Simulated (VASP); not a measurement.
# PbBrF (P4/nmm) in VASP: single point with PBEsol

Aim: the single point of PbBrF with PBEsol.

Everything below comes from runs of VASP 6.6.1. Logs are shortened: lines on timing, memory, paths and dates and some standing lists are left out, and cuts for length are marked.

**1. The cell of the first run**

It takes space group P4/nmm (No. 129, tetragonal). Conventional cell: a = 4.180 Å, b = 4.180 Å, c = 7.590 Å, α = 90.00°, β = 90.00°, γ = 90.00°. Within 3.4 Å of Pb (site symmetry 4mm) lie 4 F at 2.56 Å and 4 Br at 3.18 Å. Br (site symmetry 4mm) has 6 Pb at 3.18 to 4.14 Å and 4 F at 3.38 Å and 8 Br at 3.73 to 4.18 Å within 4.2 Å. Within 3.4 Å of F (site symmetry -4m2) lie 4 Pb at 2.56 Å and 4 F at 2.96 Å and 4 Br at 3.38 Å.

**2. Single point, PBEsol**

Input file INCAR:

```
  PREC = Accurate
  ENCUT = 600
  EDIFF = 1E-6
  ISMEAR = 0
  SIGMA = 0.1
  LREAL = F
  LASPH = T
  NELM = 120
  ALGO = Normal
  ISIF = 2
  LWAVE = F
  LCHARG = F
  GGA = PS
  NBANDS = 37
  GGA_COMPAT = F
```

Input file KPOINTS:

```
regular mesh
0
Gamma
  4 4 4
```

Input file POSCAR:

```
PbBrF
1.0
    4.1800000000      0.0000000000      0.0000000000
    0.0000000000      4.1800000000      0.0000000000
    0.0000000000      0.0000000000      7.5900000000
Pb Br F
2 2 2
Direct
    0.0000000000      0.5000000000      0.1950000000
    0.5000000000      0.0000000000      0.8050000000
    0.0000000000      0.5000000000      0.6500000000
    0.5000000000      0.0000000000      0.3500000000
    0.5000000000      0.5000000000      0.0000000000
    0.0000000000      0.0000000000      0.0000000000
```

Potentials or basis: VASP PAW PBE potentials, release 64 (Pb_d, Br, F).

The run is started by

```sh
> cat potpaw_PBE.64/Pb_d/POTCAR potpaw_PBE.64/Br/POTCAR potpaw_PBE.64/F/POTCAR > POTCAR
> mpirun -np 1 vasp_std > vasp.out
```

OUTCAR:

```text
PREC = Accurate
   ENCUT = 600
   EDIFF = 1E-6
   ISMEAR = 0
   LREAL = F
   LASPH = T
   NELM = 120
   ISIF = 2
   GGA = PS

 ion  position               nearest neighbor table
   1  0.000  0.500  0.195-   5 2.56   6 2.56   6 2.56   5 2.56   4 3.18   4 3.18   4 3.18   4 3.18
                             3 3.45
   2  0.500  0.000  0.805-   5 2.56   6 2.56   5 2.56   6 2.56   3 3.18   3 3.18   3 3.18   3 3.18
                             4 3.45
   3  0.000  0.500  0.650-   2 3.18   2 3.18   2 3.18   2 3.18   1 3.45
   4  0.500  0.000  0.350-   1 3.18   1 3.18   1 3.18   1 3.18   2 3.45
   5  0.500  0.500  0.000-   1 2.56   2 2.56   2 2.56   1 2.56
   6  0.000  0.000  0.000-   1 2.56   2 2.56   1 2.56   2 2.56

  LATTYP: Found a simple tetragonal cell.
 ALAT       =     4.1800000000
 C/A-ratio  =     1.8157894737

  Lattice vectors:

 A1 = (   4.1800000000,   0.0000000000,   0.0000000000)
 A2 = (   0.0000000000,   4.1800000000,   0.0000000000)
 A3 = (   0.0000000000,   0.0000000000,   7.5900000000)

Analysis of symmetry for initial positions (statically):
=====================================================================
 Subroutine PRICEL returns:
 Original cell was already a primitive cell.

 Routine SETGRP: Setting up the symmetry group for a
 simple tetragonal supercell.

 Subroutine GETGRP returns: Found 16 space group operations
 (whereof  8 operations were pure point group operations)
 out of a pool of 16 trial point group operations.

The static configuration has the point symmetry D_2d.
 The point group associated with its full space group is D_4h.

Analysis of symmetry for dynamics (positions and initial velocities):
=====================================================================
 Subroutine PRICEL returns:
 Original cell was already a primitive cell.

 Routine SETGRP: Setting up the symmetry group for a
 simple tetragonal supercell.

 Subroutine GETGRP returns: Found 16 space group operations
 (whereof  8 operations were pure point group operations)
 out of a pool of 16 trial point group operations.

The dynamic configuration has the point symmetry D_2d.
 The point group associated with its full space group is D_4h.

 Subroutine INISYM returns: Found 16 space group operations
 (whereof  8 operations are pure point group operations),
 and found     1 'primitive' translations

----------------------------------------------------------------------------------------

                                     Primitive cell

  volume of cell :     132.6155

  direct lattice vectors                    reciprocal lattice vectors
     4.180000000  0.000000000  0.000000000     0.239234450  0.000000000  0.000000000
     0.000000000  4.180000000  0.000000000     0.000000000  0.239234450  0.000000000
     0.000000000  0.000000000  7.590000000     0.000000000  0.000000000  0.131752306

  length of vectors
     4.180000000  4.180000000  7.590000000     0.239234450  0.239234450  0.131752306

  position of ions in fractional coordinates (direct lattice)
     0.000000000  0.500000000  0.195000000
     0.500000000  0.000000000  0.805000000
     0.000000000  0.500000000  0.650000000
     0.500000000  0.000000000  0.350000000
     0.500000000  0.500000000  0.000000000
     0.000000000  0.000000000  0.000000000

  ion indices of the primitive-cell ions
   primitive index   ion index
                 1           1
                 2           2
                 3           3
                 4           4
                 5           5
                 6           6

----------------------------------------------------------------------------------------

 KPOINTS: regular mesh

Automatic generation of k-mesh.
 Grid dimensions read from file:
 generate k-points for:    4    4    4

 Generating k-lattice:

  Cartesian coordinates                     Fractional coordinates (reciprocal lattice)
     0.059808612  0.000000000  0.000000000     0.250000000  0.000000000  0.000000000
     0.000000000  0.059808612  0.000000000     0.000000000  0.250000000  0.000000000
     0.000000000  0.000000000  0.032938076     0.000000000  0.000000000  0.250000000

  Length of vectors
     0.059808612  0.059808612  0.032938076

  Shift w.r.t. Gamma in fractional coordinates (k-lattice)
     0.000000000  0.000000000  0.000000000

 Subroutine IBZKPT returns following result:
 ===========================================

 Found     18 irreducible k-points:

 Following reciprocal coordinates:
            Coordinates               Weight
  0.000000  0.000000  0.000000      1.000000
  0.250000  0.000000  0.000000      4.000000
  0.500000  0.000000  0.000000      2.000000
  0.250000  0.250000  0.000000      4.000000
  0.500000  0.250000  0.000000      4.000000
  0.500000  0.500000  0.000000      1.000000
[... 10 lines left out ...]
  0.500000  0.250000  0.500000      4.000000
  0.500000  0.500000  0.500000      1.000000
   k-points           NKPTS =     18   k-points in BZ     NKDIM =     18   number of bands    NBANDS=     37
   number of dos      NEDOS =    301   number of ions     NIONS =      6
   total plane-waves  NPLWV =  82944
   dimension x,y,z NGX =    36 NGY =   36 NGZ =   64
   dimension x,y,z NGXF=    72 NGYF=   72 NGZF=  128
   ions per type =               2   2   2
   NGX,Y,Z   is equivalent  to a cutoff of  14.32, 14.32, 14.02 a.u.
   NGXF,Y,Z  is equivalent  to a cutoff of  28.64, 28.64, 28.04 a.u.
 SYSTEM =  unknown system
   PREC   = accura    normal or accurate (medium, high low for compatibility)
   ISTART =      0    job   : 0-new  1-cont  2-samecut
   ICHARG =      2    charge: 1-file 2-atom 10-const
   ISPIN  =      1    spin polarized calculation?
   LNONCOLLINEAR =      F non collinear calculations
   LSORBIT =      F    spin-orbit coupling
   LASPH  =      T    aspherical Exc in radial PAW
   ENCUT  =  600.0 eV  44.10 Ry    6.64 a.u.   8.35  8.35 15.16*2*pi/ulx,y,z
   NELM   =    120;   NELMIN=  2; NELMDL= -5     # of ELM steps
   EDIFF  = 0.1E-05   stopping-criterion for ELM
   LREAL  =      F    real-space projection
   EDIFFG = 0.1E-04   stopping-criterion for IOM
   NSW    =      0    number of steps for IOM
   IBRION =     -1    ionic relax: 0-MD 1-quasi-New 2-CG
   NFREE  =      0    steps in history (QN), initial steepest desc. (CG)
   ISIF   =      2    stress and relaxation
   ISYM   =      2    0-nonsym 1-usesym 2-fastsym
   POTIM  = 0.5000    time-step for ionic-motion
   TEBEG  =    0.0;   TEEND  =   0.0 temperature during run
   PSTRESS=    0.0 pullay stress
   NELECT =      56.0000    total number of electrons
   NUPDOWN=      -1.0000    fix difference up-down
   EMIN   =  10.00;   EMAX   =-10.00  energy-range for DOS
   EFERMI =   0.00;   METHOD = LEGACY
   ISMEAR =     0;   SIGMA  =   0.10  broadening in eV -4-tet -1-fermi 0-gaus
   EFERMI_NEDOS =   21; number of points for ismear=-14 and -15
   IALGO  =     38    algorithm
   IMIX   =      4    mixing-type and parameters
     AMIX     =   0.40;   BMIX     =  1.00
     AMIX_MAG =   1.60;   BMIX_MAG =  1.00
  volume/ion in A,a.u.               =      22.10       149.16
  Fermi-wavevector in a.u.,A,eV,Ry     =   1.228210  2.320981 20.524395  1.508500
  Thomas-Fermi vector in A             =   2.363144
   LORBIT       =      0    0 simple, 1 ext, 2 COOP (PROOUT), +10 PAW based schemes
   GGA     = PS    functional components
   LHFCALC =     F    Hartree Fock is set to
   AEXX    =    0.0000 exact exchange contribution
   IVDW    =     0    specifies the selected vdW correction
   LEPSILON=     F    determine dielectric tensor
   LRPA    =     F    only Hartree local field effects (RPA)
 non-spin polarized calculation
 Gauss-broadening in eV      SIGMA  =   0.10
  energy-cutoff  :      600.00
  volume of cell :      132.62
 maximum number of plane-waves:      4475
 NGX is ok and might be reduce to    36
   NGX = 17   NGY = 17   NGZ = 31

 number of electron      56.0000020 magnetization

 Free energy of the ion-electron system (eV)
  ---------------------------------------------------
  ext. energy  EPLUGINS =         0.00000000
  ---------------------------------------------------
  free energy    TOTEN  =       -25.51091369 eV

  energy without entropy =      -25.51091369  energy(sigma->0) =      -25.51091369

 E-fermi :   3.2918     XC(G=0):  -9.8345

 val. band max:        2.8500043794   @ k =   0.0000   0.0000   0.5000
 cond. band min:       5.3180758617   @ k =   0.0000   0.0000   0.5000
 fundamental gap:      2.4680714822
 Fermi energy:         3.2918114678

 k-point     1 :       0.0000    0.0000    0.0000
  band No.  band energies     occupation
      1     -19.0473      2.00000
      2     -18.6614      2.00000
      3     -12.6878      2.00000
      4     -12.6646      2.00000
      5     -12.6619      2.00000
      6     -12.6619      2.00000
[... 29 lines left out ...]
     36      11.2914      0.00000
     37      12.2106      0.00000

 k-point     2 :       0.2500    0.0000    0.0000
  band No.  band energies     occupation
      1     -18.9880      2.00000
      2     -18.7151      2.00000
      3     -12.6702      2.00000
      4     -12.6615      2.00000
      5     -12.6559      2.00000
      6     -12.6556      2.00000
[... 29 lines left out ...]
     36      12.0306      0.00000
     37      12.3942      0.00000

 k-point     3 :       0.5000    0.0000    0.0000
  band No.  band energies     occupation
      1     -18.8488      2.00000
      2     -18.8488      2.00000
      3     -12.6608      2.00000
      4     -12.6608      2.00000
      5     -12.6461      2.00000
      6     -12.6461      2.00000
[... 29 lines left out ...]
     36      12.1186      0.00000
     37      12.2477      0.00000
[... 521 lines left out ...]
 k-point    17 :       0.5000    0.2500    0.5000
  band No.  band energies     occupation
      1     -18.8434      2.00000
      2     -18.8434      2.00000
      3     -12.6686      2.00000
      4     -12.6686      2.00000
      5     -12.6448      2.00000
      6     -12.6448      2.00000
[... 29 lines left out ...]
     36      11.7860      0.00000
     37      13.8787      0.00000

 k-point    18 :       0.5000    0.5000    0.5000
  band No.  band energies     occupation
      1     -18.8380      2.00000
      2     -18.8380      2.00000
      3     -12.7025      2.00000
      4     -12.7025      2.00000
      5     -12.6252      2.00000
      6     -12.6252      2.00000
[... 29 lines left out ...]
     36      12.5344      0.00000
     37      14.1733      0.00000

------------------------ aborting loop because EDIFF is reached ----------------------------------------

  FORCE on cell =-STRESS in cart. coord.  units (eV):
  Direction    XX          YY          ZZ          XY          YZ          ZX
  --------------------------------------------------------------------------------------
  -------------------------------------------------------------------------------------
  Total       -1.0980704     -1.0980704     -0.9747082      0.0000000      0.0000000      0.0000000
  in kB      -13.2661967    -13.2661967    -11.7758123      0.0000000      0.0000000      0.0000000
  external PRESSURE =     -12.7694019 kB  Pullay stress =       0.0000000 kB

 VOLUME and BASIS-vectors are now :
 -----------------------------------------------------------------------------
  energy-cutoff  :      600.00
  volume of cell :      132.62
      direct lattice vectors                 reciprocal lattice vectors
     4.180000000  0.000000000  0.000000000     0.239234450  0.000000000  0.000000000
     0.000000000  4.180000000  0.000000000     0.000000000  0.239234450  0.000000000
     0.000000000  0.000000000  7.590000000     0.000000000  0.000000000  0.131752306

 POSITION                                       TOTAL-FORCE (eV/Angst)
 -----------------------------------------------------------------------------------
      0.00000      2.09000      1.48005         0.000000      0.000000     -0.146799
      2.09000      0.00000      6.10995        -0.000000      0.000000      0.146799
      0.00000      2.09000      4.93350         0.000000      0.000000     -0.041659
      2.09000      0.00000      2.65650         0.000000      0.000000      0.041659
      2.09000      2.09000      0.00000         0.000000      0.000000     -0.000000
      0.00000      0.00000      0.00000         0.000000     -0.000000     -0.000000
 -----------------------------------------------------------------------------------
    total drift:                                0.000000      0.000000      0.000000

  FREE ENERGIE OF THE ION-ELECTRON SYSTEM (eV)
  ---------------------------------------------------
  free  energy   TOTEN  =       -25.5109136929 eV

  energy  without entropy=      -25.5109136929  energy(sigma->0) =      -25.51091369
```

Wall time 98 s (1 thread of Intel Xeon Platinum 8375C at 2.90GHz (Ice Lake), shared host); peak memory 0.32 GiB.

Results:

```yaml
Free_energy: -25.5109 eV
Pressure: -1.3 GPa
Largest_force: 0.147 eV/Å
Band_gap_on_the_k_mesh: 2.47 eV, direct
```

Forces on the atoms (eV/Å):
```
Pb   0.000  0.000 -0.147
Pb   0.000  0.000  0.147
Br   0.000  0.000 -0.042
Br   0.000  0.000  0.042
F    0.000  0.000  0.000
F    0.000  0.000  0.000
```

Stress tensor (GPa, compression positive):
```
-1.33  0.00  0.00
 0.00 -1.33  0.00
 0.00  0.00 -1.18
```

Caveat: the PAW data sets were made with another functional, which shifts forces and pressure a little; spin-orbit coupling is left out, which moves the levels of the heavy elements. As with any semilocal functional, this PBEsol gap is likely too small.
